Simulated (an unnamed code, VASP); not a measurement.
**K2S (Fm-3m) in two plane-wave programs**

One calculation is typed for both programs; each brings its own data sets. How far apart do they land? The cell is taken from a series of runs on this material, whose earlier steps may have relaxed, scaled, displaced or heated it; both programs get it as it stands.

Calculated with the unnamed code; plane waves, with VASP 6.6.1 beside it; PBE.

## 1. Starting point

It takes space group Fm-3m (No. 225, cubic). Conventional cell: a = 7.414 Å, b = 7.414 Å, c = 7.414 Å, α = 90.00°, β = 90.00°, γ = 90.00°. Nearest to K lie 4 S at 3.21 Å. Nearest to S lie 8 K at 3.21 Å. Farther neighbours and most contacts between anions are not listed.

Structure file:

```xyz
3
Lattice="0.0000 3.7069 3.7069 3.7069 0.0000 3.7069 3.7069 3.7069 0.0000" Properties=species:S:1:pos:R:3 pbc="T T T"
K     5.5604    5.5604    5.5604
K     1.8535    1.8535    1.8535
S     0.0000    0.0000    0.0000
```

## 2. VASP: relaxation of cell and atoms, PBE

The relaxed volume is the usual yardstick between codes: in a stiff, nearly cubic crystal its relative difference is about their pressure difference at one cell divided by the bulk modulus.

Lines of VASP's logs that name or quote its potential files are left out.

Input file INCAR:

```
SYSTEM = K2S
ALGO = Normal
EDIFF = 1E-6
EDIFFG = -0.005
ENCUT = 600
GGA = PE
IBRION = 2
ISIF = 3
ISMEAR = 0
LASPH = .True.
LCHARG = .False.
LREAL = .False.
LWAVE = .False.
NELM = 100
NSW = 80
PREC = Accurate
SIGMA = 0.01
```

Input file POSCAR:

```
K2S
1.0
    0.0000000000      3.7069395000      3.7069395000
    3.7069395000      0.0000000000      3.7069395000
    3.7069395000      3.7069395000      0.0000000000
K S
2 1
Direct
    0.7500000000      0.7500000000      0.7500000000
    0.2500000000      0.2500000000      0.2500000000
    0.0000000000      0.0000000000      0.0000000000
```

Input file KPOINTS:

```
k-points
0
Gamma
  7 7 7
  0 0 0
```

The projector-augmented-wave data sets are K_sv and S (PBE family, release 64).

Started as:

```
mpirun -np 1 vasp_std > vasp.out
```

Numbers of over 12 decimals in the logs are rounded to 6 here.

Log:

```text
[banner, memory and clock lines left out]
POSCAR found type information on POSCAR K S
 POSCAR found :  2 types and       3 ions
 LDA part: xc-table for (Slater+PW92), standard interpolation
 POSCAR, INCAR and KPOINTS ok, starting setup
 FFT: planning ... GRIDC
 FFT: planning ... GRID_SOFT
 FFT: planning ... GRID
 WAVECAR not read
 entering main loop
N       E                     dE             d eps       ncg     rms          rms(c)
DAV:   1     0.172361909446E+03    0.17236E+03   -0.11711E+04   640   0.144E+03
DAV:   2     0.378313644460E+01   -0.16858E+03   -0.16560E+03   720   0.356E+02
DAV:   3    -0.105385769696E+02   -0.14322E+02   -0.14299E+02  1184   0.820E+01
DAV:   4    -0.108490641782E+02   -0.31049E+00   -0.31037E+00   928   0.121E+01
DAV:   5    -0.108630766702E+02   -0.14012E-01   -0.14012E-01  1024   0.156E+00    0.524E+00
DAV:   6    -0.948023922978E+01    0.13828E+01   -0.41938E+00   768   0.873E+00    0.459E+00
DAV:   7    -0.940054294655E+01    0.79696E-01   -0.11348E+00   800   0.393E+00    0.366E+00
DAV:   8    -0.941821790193E+01   -0.17675E-01   -0.23938E-01   696   0.213E+00    0.531E-01
DAV:   9    -0.941248089409E+01    0.57370E-02   -0.68844E-02   840   0.927E-01    0.504E-01
DAV:  10    -0.941755503022E+01   -0.50741E-02   -0.72319E-03   648   0.406E-01    0.106E-01
DAV:  11    -0.941792999915E+01   -0.37497E-03   -0.24288E-03   856   0.183E-01    0.358E-02
DAV:  12    -0.941816868075E+01   -0.23868E-03   -0.85826E-04   656   0.113E-01    0.522E-02
DAV:  13    -0.941815918480E+01    0.94960E-05   -0.71940E-05   920   0.291E-02    0.226E-02
DAV:  14    -0.941815794850E+01    0.12363E-05   -0.14859E-05   576   0.127E-02    0.211E-03
DAV:  15    -0.941815799179E+01   -0.43291E-07   -0.51831E-07   736   0.413E-03
   1 F= -.94181580E+01 E0= -.94181580E+01  d E =-.941816E+01
       N       E                     dE             d eps       ncg     rms          rms(c)
DAV:   1    -0.944598974117E+01   -0.27832E-01   -0.65543E-01   792   0.786E+00    0.116E+00
DAV:   2    -0.942645134884E+01    0.19538E-01   -0.64829E-02   936   0.217E+00    0.455E-01
DAV:   3    -0.942057957779E+01    0.58718E-02   -0.16508E-02  1160   0.103E+00    0.366E-01
DAV:   4    -0.942069092903E+01   -0.11135E-03   -0.89211E-04  1136   0.133E-01    0.178E-01
DAV:   5    -0.942074557051E+01   -0.54641E-04   -0.10538E-03  1216   0.171E-01    0.352E-02
DAV:   6    -0.942074037025E+01    0.52003E-05   -0.15955E-05   848   0.294E-02    0.266E-02
DAV:   7    -0.942073389403E+01    0.64762E-05   -0.10933E-05   848   0.246E-02    0.884E-03
DAV:   8    -0.942073507985E+01   -0.11858E-05   -0.59496E-07   640   0.823E-03    0.333E-03
DAV:   9    -0.942073612818E+01   -0.10483E-05   -0.62119E-07   512   0.625E-03    0.230E-03
DAV:  10    -0.942073622288E+01   -0.94703E-07   -0.82455E-08   352   0.294E-03
   2 F= -.94207362E+01 E0= -.94207362E+01  d E =-.257823E-02
       N       E                     dE             d eps       ncg     rms          rms(c)
DAV:   1    -0.943391528559E+01   -0.13179E-01   -0.32877E-01   776   0.555E+00    0.813E-01
DAV:   2    -0.942410819727E+01    0.98071E-02   -0.32580E-02   944   0.153E+00    0.321E-01
DAV:   3    -0.942117229393E+01    0.29359E-02   -0.83551E-03  1144   0.732E-01    0.256E-01
DAV:   4    -0.942122470147E+01   -0.52408E-04   -0.43710E-04  1152   0.940E-02    0.125E-01
DAV:   5    -0.942124620592E+01   -0.21504E-04   -0.51312E-04  1232   0.119E-01    0.245E-02
DAV:   6    -0.942124345143E+01    0.27545E-05   -0.61753E-06   792   0.198E-02    0.185E-02
DAV:   7    -0.942123864305E+01    0.48084E-05   -0.50015E-06   656   0.172E-02    0.687E-03
DAV:   8    -0.942123966737E+01   -0.10243E-05   -0.44680E-07   496   0.732E-03    0.218E-03
DAV:   9    -0.942124019553E+01   -0.52816E-06   -0.21263E-07   528   0.377E-03
   3 F= -.94212402E+01 E0= -.94212402E+01  d E =-.308220E-02
[... lines that VASP prints between these steps are left out, but for these:]
 reached required accuracy - stopping structural energy minimisation
```

Hardware: 1 MPI rank of an x86-64 processor (model not recorded), shared host.

Parts of OUTCAR (step 2):

```text
 ion  position               nearest neighbor table
   1  0.750  0.750  0.750-   3 3.21   3 3.21   3 3.21   3 3.21   2 3.71   2 3.71   2 3.71   2 3.71
                             2 3.71   2 3.71
   2  0.250  0.250  0.250-   3 3.21   3 3.21   3 3.21   3 3.21   1 3.71   1 3.71   1 3.71   1 3.71
                             1 3.71   1 3.71
   3  0.000  0.000  0.000-   1 3.21   1 3.21   1 3.21   2 3.21   2 3.21   2 3.21   2 3.21   1 3.21

----------------------------------------------------------------------------------------

  volume of cell :     101.8771

  direct lattice vectors                    reciprocal lattice vectors
     0.000000000  3.706939500  3.706939500    -0.134882158  0.134882158  0.134882158
     3.706939500  0.000000000  3.706939500     0.134882158 -0.134882158  0.134882158
     3.706939500  3.706939500  0.000000000     0.134882158  0.134882158 -0.134882158

 Following reciprocal coordinates:
            Coordinates               Weight
  0.000000  0.000000  0.000000      1.000000
  0.142857  0.000000  0.000000      8.000000
  0.285714  0.000000  0.000000      8.000000
  0.428571  0.000000  0.000000      8.000000
  0.142857  0.142857  0.000000      6.000000
  0.285714  0.142857  0.000000     24.000000
  0.428571  0.142857  0.000000     24.000000
 -0.428571  0.142857  0.000000     24.000000
 -0.285714  0.142857  0.000000     24.000000
 -0.142857  0.142857  0.000000     12.000000
  0.285714  0.285714  0.000000      6.000000
  0.428571  0.285714  0.000000     24.000000
 -0.428571  0.285714  0.000000     24.000000
 -0.285714  0.285714  0.000000     12.000000
  0.428571  0.428571  0.000000      6.000000
 -0.428571  0.428571  0.000000     12.000000
  0.428571  0.285714  0.142857     24.000000
 -0.428571  0.285714  0.142857     48.000000
 -0.428571  0.428571  0.142857     24.000000
 -0.285714  0.428571  0.142857     24.000000
[...]
12      -0.4802      2.00000
     13       3.8876      0.00000
     14       4.6964      0.00000
     15       5.4552      0.00000
     16       5.5184      0.00000

 k-point     9 :      -0.2857    0.1429    0.0000
  band No.  band energies     occupation
      1     -29.6832      2.00000
      2     -29.6500      2.00000
      3     -13.3368      2.00000
      4     -13.2261      2.00000
      5     -13.2077      2.00000
      6     -13.1956      2.00000
      7     -13.1765      2.00000
      8     -13.0612      2.00000
      9      -9.8756      2.00000
     10      -0.9547      2.00000
     11      -0.5715      2.00000
     12      -0.5106      2.00000
     13       3.5374      0.00000
     14       4.8721      0.00000
     15       5.1976      0.00000
     16       5.8936      0.00000

 k-point    10 :      -0.1429    0.1429    0.0000
  band No.  band energies     occupation
      1     -29.6947      2.00000
      2     -29.6393      2.00000
      3     -13.3153      2.00000
      4     -13.2531      2.00000
      5     -13.2435      2.00000
      6     -13.1573      2.00000
      7     -13.1229      2.00000
      8     -13.0574      2.00000
      9      -9.9430      2.00000
     10      -0.8674      2.00000
     11      -0.5674      2.00000
     12      -0.5568      2.00000
     13       2.8221      0.00000
     14       5.0286      0.00000
     15       5.0471      0.00000
     16       6.3108      0.00000

 k-point    11 :       0.2857    0.2857    0.0000
  band No.  band energies     occupation
      1     -29.6885      2.00000
      2     -29.6447      2.00000
      3     -13.3246      2.00000
      4     -13.3246      2.00000
      5     -13.3231      2.00000
      6     -13.1197      2.00000
      7     -13.0493      2.00000
      8     -13.0493      2.00000
      9      -9.8847      2.00000
     10      -1.0412      2.00000
     11      -0.4977      2.00000
     12      -0.4977      2.00000
     13       3.3145      0.00000
     14       4.5445      0.00000
     15       5.5967      0.00000
     16       5.6935      0.00000

------------------------ aborting loop because EDIFF is reached ----------------------------------------

  FORCE on cell =-STRESS in cart. coord.  units (eV):
  Direction    XX          YY          ZZ          XY          YZ          ZX
  --------------------------------------------------------------------------------------
  augment     0.06468     0.06468     0.06468    -0.00000    -0.00000    -0.00000
  -------------------------------------------------------------------------------------
  Total       -0.0042482     -0.0042482     -0.0042482     -0.0000000     -0.0000000     -0.0000000
  in kB       -0.0653051     -0.0653051     -0.0653051     -0.0000000     -0.0000000     -0.0000000
  external PRESSURE =      -0.0653051 kB  Pullay stress =       0.0000000 kB

 VOLUME and BASIS-vectors are now :
 -----------------------------------------------------------------------------
  energy-cutoff  :      600.00
  volume of cell :      104.22
      direct lattice vectors                 reciprocal lattice vectors
     0.000000000  3.735198243  3.735198243    -0.133861704  0.133861704  0.133861704
     3.735198243  0.000000000  3.735198243     0.133861704 -0.133861704  0.133861704
     3.735198243  3.735198243  0.000000000     0.133861704  0.133861704 -0.133861704

 POSITION                                       TOTAL-FORCE (eV/Angst)
 -----------------------------------------------------------------------------------
      5.60280      5.60280      5.60280        -0.000000      0.000000     -0.000000
      1.86760      1.86760      1.86760         0.000000     -0.000000      0.000000
      0.00000      0.00000      0.00000         0.000000      0.000000      0.000000
 -----------------------------------------------------------------------------------
    total drift:                               -0.000000     -0.000000     -0.000000

  FREE ENERGIE OF THE ION-ELECTRON SYSTEM (eV)
  ---------------------------------------------------
  free  energy   TOTEN  =        -9.4212401955 eV

  energy  without entropy=       -9.4212401955  energy(sigma->0) =       -9.42124020

 reached required accuracy - stopping structural energy minimisation

[... 9 further parts left out ...]
```

## 3. The unnamed code: relaxation of cell and atoms, PBE

The unnamed code runs on its default PAW (the set named soft_2) files.

The same cell, functional and mesh now go to the unnamed code.

Input file input.yaml:

```yaml
crystal:
  lattice:
    - [0.0, 3.7069395, 3.7069395]
    - [3.7069395, 0.0, 3.7069395]
    - [3.7069395, 3.7069395, 0.0]
  atoms:
    - { symbol: K, position: [0.75, 0.75, 0.75] }
    - { symbol: K, position: [0.25, 0.25, 0.25] }
    - { symbol: S, position: [0.0, 0.0, 0.0] }
basis:
  ecutwfc: 420
  xc_grid: 2
hamiltonian:
  xc: pbe
kpoints:
  mp_grid: { grid: [7, 7, 7] }
scf:
  occupations: { method: fixed }
  max_iter: 100
relax:
  f_tol: 0.005
  max_steps: 60
  cell: {}
output:
  forces: true
  stress: true
checkpoint:
  write: "../cell.run"
  compress: false
  write_wavefunctions: false
  write_every: 100000
```

Started as:

```
dft run input.yaml --threads 4 --pin off --max-ram 9420MiB --backend cpu --events-out ev --progress --plain --runs-dir out
```

Log:

```text
Engine: dft, aarch64-unknown-linux-gnu
Pseudopotentials: kind: paw
Pseudopotential: K, paw, valence charge 9, recommended cutoff 420 eV (normal), K.paw
Pseudopotential: S, paw, valence charge 6, recommended cutoff 420 eV (normal), S.paw
Functional definition: PBE
  parameter kappa = 0.804
  parameter beta = 0.066725
  exchange = pbe_x(kappa = kappa, mu = beta*pi^2/3)
  correlation = pbe_c(beta = beta)
Crystal: 3 atoms, lattice volume = 101.877 Å³
Basis set: ecut = 420 eV, 1989 PW (Γ), exchange–correlation on 72×72×72 points (8 copies of the dense FFT grid, shifted against one another)
Bands: 16, of which v1, the nominal top of the filled ones, is band 12 counted from 1 (11 counted from 0)
Symmetry: 48 space group operations
Space group: Fm-3m (ITA 225), of the structure as read, at distance tolerance 4.7e-5 Å
k-points: 20 of 343
Non-local potential: K, projectors of the file, l = 0: 3, l = 1: 2, l = 2: 2
Non-local potential: S, projectors of the file, l = 0: 2, l = 1: 2, l = 2: 2
PAW form: soft (Blöchl's): semilocal exchange-correlation on the pseudo side does not see the compensation charge
PAW one-centre angular grid: K, 110 points (default); XC on 64 Gauss nodes
PAW one-centre angular grid: S, 110 points (default); XC on 64 Gauss nodes
Initial density: superposition of atomic densities (neutral atoms: chi_scale 0, normalization atom), corrected by the library's trained network
Initial wavefunctions: pseudopotential atomic-orbital guess
Functional: x = pbe(κ = 0.804, μ = 0.219515), c = pbe(β = 0.066725)
SCF iter   1: F=—  HF=-3980.857952 eV  |F-HF|=—  |Δ(HF+E_count)|=         —  Δρ=5.68e-4  dr2=7.29e-4  ethr=1.77e-3  ⟨swp⟩=4.8  Hψ=1465  notcnv=0  defer=34
preconditioner: auto → none  [insulator: Δε(μ)=2.394 eV  Ē_g=14.034 eV  n_scr=14 (ndim 8)  ℏωp=16.5 eV  f_vac=0.137  ε∞_Penn≈2.4]
SCF iter   2: F=—  HF=-3980.857207 eV  |F-HF|=—  |Δ(HF+E_count)|=   7.44e-4  Δρ=4.47e-4  dr2=3.49e-4  ethr=3.04e-6  ⟨swp⟩=2.4  Hψ=752  notcnv=0  defer=37
SCF iter   3: F=—  HF=-3980.857127 eV  |F-HF|=—  |Δ(HF+E_count)|=   7.99e-5  Δρ=1.37e-4  dr2=1.74e-5  ethr=1.46e-6  ⟨swp⟩=2.0  Hψ=397  notcnv=0  defer=35
SCF iter   4: F=—  HF=-3980.857126 eV  |F-HF|=—  |Δ(HF+E_count)|=   1.65e-6  Δρ=7.91e-5  dr2=9.77e-6  ethr=7.24e-8  ⟨swp⟩=3.0  Hψ=588  notcnv=0  defer=31
SCF iter   5: F=—  HF=-3980.857123 eV  |F-HF|=—  |Δ(HF+E_count)|=   2.38e-6  Δρ=3.22e-5  dr2=1.51e-6  ethr=4.07e-8  ⟨swp⟩=2.0  Hψ=374  notcnv=0  defer=31
SCF iter   6: F=-3980.857123 eV  HF=-3980.857123 eV  |F-HF|=1.26e-10  |Δ(HF+E_count)|=   3.95e-7  Δρ=1.05e-6  dr2=8.68e-10  ethr=4.17e-10  ⟨swp⟩=3.0  Hψ=1280  notcnv=0
SCF 1 converged in 6 iterations: F = -3980.857123 eV  dr2 = 8.68e-10
  greatest PAW one-centre occupation: 0.988 electrons in one spin orbital (limit 2), on the K atom at site 1 (counted from 0), in its partial waves of l = 0
relax step   1: F+E_penalty+E_count = -3980.85712277 eV  Δ(F+E_penalty+E_count) = +0.000e0 eV  max|allowed force component| = 1.234e-17 eV/Å  Δτ_max = 0.0000 Å  P = +0.377 GPa  Ω = 101.877 Å³  (6 SCF iters, dr2 threshold 1.00e-7 eV, accepted)
[...]
relax step   2: F+E_penalty+E_count = -3980.85899385 eV  Δ(F+E_penalty+E_count) = -1.871e-3 eV  max|allowed force component| = 7.710e-17 eV/Å  Δτ_max = 0.0000 Å  P = +0.165 GPa  Ω = 102.992 Å³  energy of the carried Pulay correction = -9.007e-6 eV  (4 SCF iters, dr2 threshold 3.00e-7 eV, accepted)
[...]
relax step   3: F+E_penalty+E_count = -3980.85945592 eV  Δ(F+E_penalty+E_count) = -4.621e-4 eV  max|allowed force component| = 5.628e-17 eV/Å  Δτ_max = 0.0000 Å  P = +0.006 GPa  Ω = 103.877 Å³  energy of the carried Pulay correction = -1.608e-5 eV  (4 SCF iters, dr2 threshold 6.80e-8 eV, accepted)
[...]
relax step   4: F+E_penalty+E_count = -3980.85947074 eV  Δ(F+E_penalty+E_count) = -1.483e-5 eV  max|allowed force component| = 5.089e-17 eV/Å  Δτ_max = 0.0000 Å  P = +0.006 GPa  Ω = 103.877 Å³  stress off target by 5.83e-3 GPa  SCF on the basis re-selected at this cell (its energy is not comparable with the rows above)  (6 SCF iters)
basis re-selected at this cell: Δ(F+E_penalty+E_count) = -1.483e-5 eV, ΔP = +0.000 GPa vs the last step (what re-selecting the basis moved, of the pressure what is left beyond the Pulay correction that the steps carried, after the strain that the cell walked since its last selection, with what the two solves' SCF thresholds leave and, on support functions, any second-order correction that the steps lacked; it is no m [...]
SCF converged after 6 iterations
Free energy (F): -3980.859471 eV
Harris-Foulkes:  -3980.859471 eV  (|F-HF|=1.50e-11)
Internal energy: -3980.859471 eV  (E = F + TS)
E sigma→0 (E₀):  -3980.859471 eV
Fermi energy:    2.467673 eV
--- Per-component energies (eV) ---
  E_band       = -231.007036
  E_kinetic    = 615.476401
  E_local      = -1389.513169  (includes V_loc(G=0)·N_el)
  E_nonlocal   = 53.676385
  E_hartree    = 485.278548
  E_xc         = -368.442598
  E_vxc        = -418.493317  (∫ρ·V_xc dr)
  E_paw        = -2163.974039  (= ΣΔE_a)
  E_vpaw       = -62.710426  (= ΣTr[D̂ρ^β])
  E_aug_tail   = -0.000005  (compensation charges beyond the density's cutoff)
  E_ewald      = -1213.360994
  E_smearing   = -0.000000  (= −TS)
  E_closure    = -0.000000  (closes the sum)
  Σ components = -3980.859471   (vs F -3980.859471, Δ=0.00e0)
--- Forces (eV/Å), atoms counted from 1 ---
  atom   1  K      0.00000000     0.00000000     0.00000000
  atom   2  K     -0.00000000    -0.00000000    -0.00000000
  atom   3  S     -0.00000000     0.00000000    -0.00000000
  max |Σ_I F_I| component: 4.63e-18 eV/Å
--- Stress (GPa, compression-positive) ---
        0.005832      -0.000000      -0.000000
       -0.000000       0.005832      -0.000000
       -0.000000      -0.000000       0.005832
  P = ⅓ Tr σ = 0.0058 GPa (0.058 kbar)
--- Relaxed structure (3 steps of the walk, 3 accepted, 1 SCFs on fresh bases) ---
  F+E_penalty+E_count = -3980.85947074 eV   max|allowed force component| = 5.089e-17 eV/Å   (the final SCF, on the basis selected at the relaxed cell)
  cell:  # Å, volume = 103.8769 Å³
    - [0, 3.731038, 3.731038]
    - [3.731038, 0, 3.731038]
    - [3.731038, 3.731038, 0]
  atoms:
    - { symbol: K, position: [0.750000, 0.750000, 0.750000] }
    - { symbol: K, position: [0.250000, 0.250000, 0.250000] }
    - { symbol: S, position: [0, 0, 0] }
```

Run time: 1.9 s. Hardware: 4 threads of Arm Neoverse V1, shared host; peak memory 0.36 GiB.

## 4. Comparison

Known differences besides the potentials themselves: fixed occupations in the unnamed code, narrow Gaussian smearing in VASP; the cutoff is 420 eV in the unnamed code and 600 eV in VASP; the unnamed code adds a Pulay correction to the stress that steers its cell, VASP none. Total energies have different zeros and are not compared.

Compared:

```tsv
quantity	unnamed code	VASP	difference
volume (Å³)	103.88	104.22	-0.33 %
edge a after relaxation, in the typed setting (Å)	5.277	5.282	-0.11 %
```

## 5. Summary of results

```json
{"difference in volume (relaxation of cell and atoms, PBE)": "-0.33 %"}
```

The difference in volume is -0.33 % (relaxation of cell and atoms, PBE), within the 1.2 % picked in this series as the mark of a large difference, as far as the stopping tolerances let one tell. How closely two codes agree says nothing of how well the functional describes the real material.

[Lines on the potential files, build, host, timing and source positions are cut from VASP's logs without a mark.]

[Logs are printed without paths, hosts, clocks, repeated set-up lines and the standing remarks that a program may print on its own settings, such as how far it seeks lower states.]

[Hosts, paths, dates, database ids (printed as entryN), source tags and the programs' standing remarks are cut or masked in the printed files.]

[VASP runs that did not converge can be left out without a line of their own.]
